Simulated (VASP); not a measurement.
# CrIr (P-6m2) in VASP: a series of runs

Aim: see how the results for CrIr move with the level of theory and the settings. Levels: BLYP, PBEsol, r2SCAN. Tasks: single point.

All numbers are computed with VASP 6.6.1; they aren't measurements. Logs are shortened: lines on timing, memory, paths and dates and some standing lists are left out, and cuts for length are marked.

## (1) The cell of the first run

Symmetry: P-6m2, No. 187, hexagonal system. The conventional cell has a = 2.668 Å, b = 2.668 Å, c = 4.200 Å, α = 90.00°, β = 90.00°, γ = 120.00°. Within 3.4 Å of Cr (site symmetry -6m2) lie 6 Ir at 2.60 Å and 6 Cr at 2.67 Å. Ir (site symmetry -6m2) has 6 Cr at 2.60 Å and 6 Ir at 2.67 Å within 3.4 Å.

## (2) Single point, BLYP, collinear spin, ferromagnetic start

INCAR

```
PREC     = Accurate       # precision mode
ENCUT    = 520            # plane-wave cutoff, eV
EDIFF    = 1E-7           # SCF threshold, eV
ISMEAR   = -1             # smearing method
SIGMA    = 0.1            # smearing width, eV
LREAL    = F              # projectors in reciprocal space
LASPH    = T              # aspherical terms in the spheres
NELM     = 150            # most SCF steps
ALGO     = Normal         # electronic algorithm
ISIF     = 2              # what is computed and relaxed
LWAVE    = F              # write WAVECAR
LCHARG   = F              # write CHGCAR
ISPIN    = 2              # spin polarisation
MAGMOM   = 3.9 0          # initial moments
LORBIT   = 11             # projections on sites
LMAXMIX  = 4              # l up to which the mixer works
GGA      = B5             # functional
ALDAX    = 1.0          
AGGAX    = 1.0          
AGGAC    = 1.0          
ALDAC    = 0.0          
NBANDS   = 22             # bands
```

KPOINTS

```
regular mesh
0
Gamma
  14 14 8
```

POSCAR

```
CrIr
1.0
    2.6675330000      0.0000000000      0.0000000000
   -1.3337670000      2.3101510000      0.0000000000
    0.0000000000      0.0000000000      4.1997430000
Cr Ir
1 1
Direct
    0.6666666667      0.3333333333      0.0000000000
    0.3333333333      0.6666666667      0.5000000000
```

Potentials or basis: VASP PAW PBE potentials, release 64 (Cr_pv, Ir).

The run is started by

```bash
> cat potpaw_PBE.64/Cr_pv/POTCAR potpaw_PBE.64/Ir/POTCAR > POTCAR
> mpirun -np 1 vasp_std > vasp.out
```

OUTCAR:

```text
PREC = Accurate
   ENCUT = 520
   EDIFF = 1E-7
   ISMEAR = -1
   LREAL = F
   LASPH = T
   NELM = 150
   ISIF = 2
   ISPIN = 2
   LORBIT = 11
   GGA = B5

 ion  position               nearest neighbor table
   1  0.667  0.333  0.000-   2 2.60   2 2.60   2 2.60   2 2.60   2 2.60   2 2.60
   2  0.333  0.667  0.500-   1 2.60   1 2.60   1 2.60   1 2.60   1 2.60   1 2.60

  LATTYP: Found a hexagonal cell.
 ALAT       =     2.6675330000
 C/A-ratio  =     1.5743921444

  Lattice vectors:

 A1 = (   2.6675330000,   0.0000000000,   0.0000000000)
 A2 = (  -1.3337670000,   2.3101510000,   0.0000000000)
 A3 = (   0.0000000000,   0.0000000000,   4.1997430000)

Analysis of symmetry for initial positions (statically):
=====================================================================
 Subroutine PRICEL returns:
 Original cell was already a primitive cell.

 Routine SETGRP: Setting up the symmetry group for a
 hexagonal supercell.

 Subroutine GETGRP returns: Found 12 space group operations
 (whereof 12 operations were pure point group operations)
 out of a pool of 24 trial point group operations.

The static configuration has the point symmetry D_3h.

Analysis of symmetry for dynamics (positions and initial velocities):
=====================================================================
 Subroutine PRICEL returns:
 Original cell was already a primitive cell.

 Routine SETGRP: Setting up the symmetry group for a
 hexagonal supercell.

 Subroutine GETGRP returns: Found 12 space group operations
 (whereof 12 operations were pure point group operations)
 out of a pool of 24 trial point group operations.

The dynamic configuration has the point symmetry D_3h.

Analysis of structural, dynamic, and magnetic symmetry:
=====================================================================
 Subroutine PRICEL returns:
 Original cell was already a primitive cell.

 Routine SETGRP: Setting up the symmetry group for a
 hexagonal supercell.

 Subroutine GETGRP returns: Found 12 space group operations
 (whereof 12 operations were pure point group operations)
 out of a pool of 24 trial point group operations.

The overall configuration has the point symmetry D_3h.

 Subroutine INISYM returns: Found 12 space group operations
 (whereof 12 operations are pure point group operations),
 and found     1 'primitive' translations

----------------------------------------------------------------------------------------

                                     Primitive cell

  volume of cell :      25.8805

  direct lattice vectors                    reciprocal lattice vectors
     2.667533000  0.000000000  0.000000000     0.374878211  0.216436150  0.000000000
    -1.333767000  2.310151000  0.000000000     0.000000000  0.432872137  0.000000000
     0.000000000  0.000000000  4.199743000     0.000000000  0.000000000  0.238109808

  length of vectors
     2.667533000  2.667532953  4.199743000     0.432872129  0.432872137  0.238109808

  position of ions in fractional coordinates (direct lattice)
     0.666666667  0.333333333  0.000000000
     0.333333333  0.666666667  0.500000000

  ion indices of the primitive-cell ions
   primitive index   ion index
                 1           1
                 2           2

----------------------------------------------------------------------------------------

 KPOINTS: regular mesh

Automatic generation of k-mesh.
 Grid dimensions read from file:
 generate k-points for:   14   14    8

 Generating k-lattice:

  Cartesian coordinates                     Fractional coordinates (reciprocal lattice)
     0.026777015  0.015459725  0.000000000     0.071428571 -0.000000000  0.000000000
     0.000000000  0.030919438  0.000000000     0.000000000  0.071428571  0.000000000
     0.000000000  0.000000000  0.029763726     0.000000000  0.000000000  0.125000000

  Length of vectors
     0.030919438  0.030919438  0.029763726

  Shift w.r.t. Gamma in fractional coordinates (k-lattice)
     0.000000000  0.000000000  0.000000000

 Subroutine IBZKPT returns following result:
 ===========================================

 Found    120 irreducible k-points:

 Following reciprocal coordinates:
            Coordinates               Weight
  0.000000  0.000000  0.000000      1.000000
  0.071429  0.000000  0.000000      6.000000
  0.142857  0.000000  0.000000      6.000000
  0.214286  0.000000  0.000000      6.000000
  0.285714  0.000000  0.000000      6.000000
  0.357143  0.000000  0.000000      6.000000
[... 16 lines left out ...]
  0.285714  0.285714  0.000000      6.000000
  0.357143  0.285714  0.000000      6.000000
 [... further k-points ...]
   k-points           NKPTS =    120   k-points in BZ     NKDIM =    120   number of bands    NBANDS=     22
   number of dos      NEDOS =    301   number of ions     NIONS =      2
   total plane-waves  NPLWV =  12800
   dimension x,y,z NGX =    20 NGY =   20 NGZ =   32
   dimension x,y,z NGXF=    40 NGYF=   40 NGZF=   64
   ions per type =               1   1
   NGX,Y,Z   is equivalent  to a cutoff of  12.46, 12.46, 12.67 a.u.
   NGXF,Y,Z  is equivalent  to a cutoff of  24.93, 24.93, 25.33 a.u.
 SYSTEM =  unknown system
   PREC   = accura    normal or accurate (medium, high low for compatibility)
   ISTART =      0    job   : 0-new  1-cont  2-samecut
   ICHARG =      2    charge: 1-file 2-atom 10-const
   ISPIN  =      2    spin polarized calculation?
   LNONCOLLINEAR =      F non collinear calculations
   LSORBIT =      F    spin-orbit coupling
   LASPH  =      T    aspherical Exc in radial PAW
   ENCUT  =  520.0 eV  38.22 Ry    6.18 a.u.   4.96  4.96  7.81*2*pi/ulx,y,z
   NELM   =    150;   NELMIN=  2; NELMDL= -5     # of ELM steps
   EDIFF  = 0.1E-06   stopping-criterion for ELM
   LREAL  =      F    real-space projection
   EDIFFG = 0.1E-05   stopping-criterion for IOM
   NSW    =      0    number of steps for IOM
   IBRION =     -1    ionic relax: 0-MD 1-quasi-New 2-CG
   NFREE  =      0    steps in history (QN), initial steepest desc. (CG)
   ISIF   =      2    stress and relaxation
   ISYM   =      2    0-nonsym 1-usesym 2-fastsym
   POTIM  = 0.5000    time-step for ionic-motion
   TEBEG  =    0.0;   TEEND  =   0.0 temperature during run
   PSTRESS=    0.0 pullay stress
   NELECT =      21.0000    total number of electrons
   NUPDOWN=      -1.0000    fix difference up-down
   EMIN   =  10.00;   EMAX   =-10.00  energy-range for DOS
   EFERMI =   0.00;   METHOD = LEGACY
   ISMEAR =    -1;   SIGMA  =   0.10  broadening in eV -4-tet -1-fermi 0-gaus
   EFERMI_NEDOS =   21; number of points for ismear=-14 and -15
   IALGO  =     38    algorithm
   IMIX   =      4    mixing-type and parameters
     AMIX     =   0.40;   BMIX     =  1.00
     AMIX_MAG =   1.60;   BMIX_MAG =  1.00
  volume/ion in A,a.u.               =      12.94        87.33
  Fermi-wavevector in a.u.,A,eV,Ry     =   1.526946  2.885509 31.722849  2.331564
  Thomas-Fermi vector in A             =   2.634910
   LORBIT       =     11    0 simple, 1 ext, 2 COOP (PROOUT), +10 PAW based schemes
   GGA     = B5    functional components
   LHFCALC =     F    Hartree Fock is set to
   AEXX    =    0.0000 exact exchange contribution
   IVDW    =     0    specifies the selected vdW correction
   LEPSILON=     F    determine dielectric tensor
   LRPA    =     F    only Hartree local field effects (RPA)
 spin polarized calculation
  energy-cutoff  :      520.00
  volume of cell :       25.88
 maximum number of plane-waves:       714
 NGX is ok and might be reduce to    20
   NGX =  9   NGY =  9   NGZ = 15

 number of electron      20.9999999 magnetization       0.0007049

 number of electron      20.9999999 magnetization      -0.0000109

 Free energy of the ion-electron system (eV)
  ---------------------------------------------------
  ext. energy  EPLUGINS =         0.00000000
  ---------------------------------------------------
  free energy    TOTEN  =       -15.98645025 eV

  energy without entropy =      -15.91937561  energy(sigma->0) =      -15.95291293

 E-fermi :  10.9878     XC(G=0): -13.1352

 val. band max:       10.9803828101   @ k =   0.3571   0.0714   0.3750
 cond. band min:      10.9880401918   @ k =   0.2143   0.0000   0.1250
 fundamental gap:      0.0076573817
 Fermi energy:        10.9878151424

 spin component 1

 k-point     1 :       0.0000    0.0000    0.0000
  band No.  band energies     occupation
      1     -32.0007      1.00000
      2     -31.6117      1.00000
      3     -31.6117      1.00000
      4       1.2741      1.00000
      5       4.6325      1.00000
      6       7.5727      1.00000
[... 14 lines left out ...]
     21      33.6332      0.00000
     22      33.6332      0.00000

 k-point     2 :       0.0714    0.0000    0.0000
  band No.  band energies     occupation
      1     -31.9980      1.00000
      2     -31.6341      1.00000
      3     -31.6168      1.00000
      4       1.4886      1.00000
      5       4.7630      1.00000
      6       7.3969      1.00000
[... 14 lines left out ...]
     21      32.5757      0.00000
     22      33.2261      0.00000
[... 523 lines left out ...]
     21      27.3921      0.00000
     22      28.2129      0.00000

 k-point    24 :       0.3571    0.2857    0.0000
  band No.  band energies     occupation
      1     -31.9521      1.00000
      2     -31.9409      1.00000
      3     -31.8840      1.00000
      4       5.6966      1.00000
      5       6.0526      1.00000
      6       6.8014      1.00000
[... 14 lines left out ...]
     21      27.2920      0.00000
     22      27.5812      0.00000

 [... further k-points ...]

 spin component 2

 k-point     1 :       0.0000    0.0000    0.0000
  band No.  band energies     occupation
      1     -32.0007      1.00000
      2     -31.6117      1.00000
      3     -31.6117      1.00000
      4       1.2741      1.00000
      5       4.6324      1.00000
      6       7.5727      1.00000
[... 14 lines left out ...]
     21      33.6332      0.00000
     22      33.6332      0.00000

 k-point     2 :       0.0714    0.0000    0.0000
  band No.  band energies     occupation
      1     -31.9980      1.00000
      2     -31.6341      1.00000
      3     -31.6169      1.00000
      4       1.4886      1.00000
      5       4.7630      1.00000
      6       7.3969      1.00000
[... 14 lines left out ...]
     21      32.5757      0.00000
     22      33.2261      0.00000
[... 523 lines left out ...]
     21      27.3921      0.00000
     22      28.2129      0.00000

 k-point    24 :       0.3571    0.2857    0.0000
  band No.  band energies     occupation
      1     -31.9521      1.00000
      2     -31.9409      1.00000
      3     -31.8840      1.00000
      4       5.6966      1.00000
      5       6.0526      1.00000
      6       6.8014      1.00000
[... 14 lines left out ...]
     21      27.2920      0.00000
     22      27.5812      0.00000

 [... further k-points ...]

------------------------ aborting loop because EDIFF is reached ----------------------------------------

  FORCE on cell =-STRESS in cart. coord.  units (eV):
  Direction    XX          YY          ZZ          XY          YZ          ZX
  --------------------------------------------------------------------------------------
  -------------------------------------------------------------------------------------
  Total        3.4483660      3.4483650      2.9503706     -0.0000007     -0.0000000     -0.0000000
  in kB      213.4769826    213.4769192    182.6477262     -0.0000462     -0.0000000     -0.0000000
  external PRESSURE =     203.2005427 kB  Pullay stress =       0.0000000 kB

 VOLUME and BASIS-vectors are now :
 -----------------------------------------------------------------------------
  energy-cutoff  :      520.00
  volume of cell :       25.88
      direct lattice vectors                 reciprocal lattice vectors
     2.667533000  0.000000000  0.000000000     0.374878211  0.216436150  0.000000000
    -1.333767000  2.310151000  0.000000000     0.000000000  0.432872137  0.000000000
     0.000000000  0.000000000  4.199743000     0.000000000  0.000000000  0.238109808

 POSITION                                       TOTAL-FORCE (eV/Angst)
 -----------------------------------------------------------------------------------
      1.33377      0.77005      0.00000         0.000000     -0.000000      0.000000
     -0.00000      1.54010      2.09987        -0.000000      0.000000      0.000000
 -----------------------------------------------------------------------------------
    total drift:                               -0.000003      0.000002      0.000000

  FREE ENERGIE OF THE ION-ELECTRON SYSTEM (eV)
  ---------------------------------------------------
  free  energy   TOTEN  =       -15.9864502511 eV

  energy  without entropy=      -15.9193756089  energy(sigma->0) =      -15.95291293

 total charge

# of ion       s       p       d       tot
------------------------------------------
    1        0.360   6.346   4.241  10.947
    2        0.750   0.782   7.106   8.637
--------------------------------------------------
tot          1.110   7.128  11.347  19.584

 magnetization (x)

# of ion       s       p       d       tot
------------------------------------------
    1       -0.000  -0.000  -0.000  -0.000
    2        0.000   0.000   0.000   0.000
--------------------------------------------------
tot          0.000  -0.000  -0.000  -0.000
```

It took 65 s on 1 thread of Intel Xeon 6975P-C (Granite Rapids), shared host; peak memory 0.23 GiB.

What came out:

```yaml
Free_energy: -15.9865 eV
Pressure: 20.3 GPa
Net_moment: 0.00 μB per cell
Valence_electrons_inside_the_program's_atomic_spheres: Cr 10.95; Ir 8.64
```

Levels at points of the mesh, in eV from the Fermi level:
Spin up:
| k point | band 8 | band 9 | band 10 | band 11 | band 12 | band 13 | band 14 | band 15 |
| --- | --- | --- | --- | --- | --- | --- | --- | --- |
| (0.00, 0.00, 0.00) | -1.33 | -1.17 | -1.17 | -0.34 | -0.34 | 0.71 | 1.52 | 1.52 |
| (0.50, 0.00, 0.00) | -1.99 | -1.19 | -0.70 | 1.43 | 2.05 | 2.09 | 3.57 | 5.44 |
| (0.00, 0.00, 0.50) | -3.59 | -1.61 | -1.61 | -1.29 | 0.81 | 0.81 | 1.19 | 1.19 |
| (0.50, 0.00, 0.50) | -1.66 | 0.17 | 0.19 | 0.67 | 1.57 | 2.02 | 2.93 | 3.03 |
Spin down:
```tsv
k point	band 7	band 8	band 9	band 10	band 11	band 12	band 13	band 14	band 15	band 16
(0.00, 0.00, 0.00)	-3.42	-1.33	-1.17	-1.17	-0.34	-0.34	0.71	1.52	1.52	6.98
(0.50, 0.00, 0.00)	-2.69	-1.99	-1.19	-0.70	1.43	2.05	2.09	3.57	5.44	6.98
(0.00, 0.00, 0.50)	-3.59	-3.59	-1.61	-1.61	-1.29	0.81	0.81	1.19	1.19	6.98
(0.50, 0.00, 0.50)	-2.44	-1.66	0.17	0.19	0.67	1.57	2.02	2.93	3.03	6.98
```

Caveat: the cell stands under pressure; an empty level that is flat over the whole mesh marks a ghost state of the potentials, not a band; the PAW data sets were made with another functional, which shifts forces and pressure a little; spin-orbit coupling is left out, which moves the levels of the heavy elements.

[end of part 1 of 2]
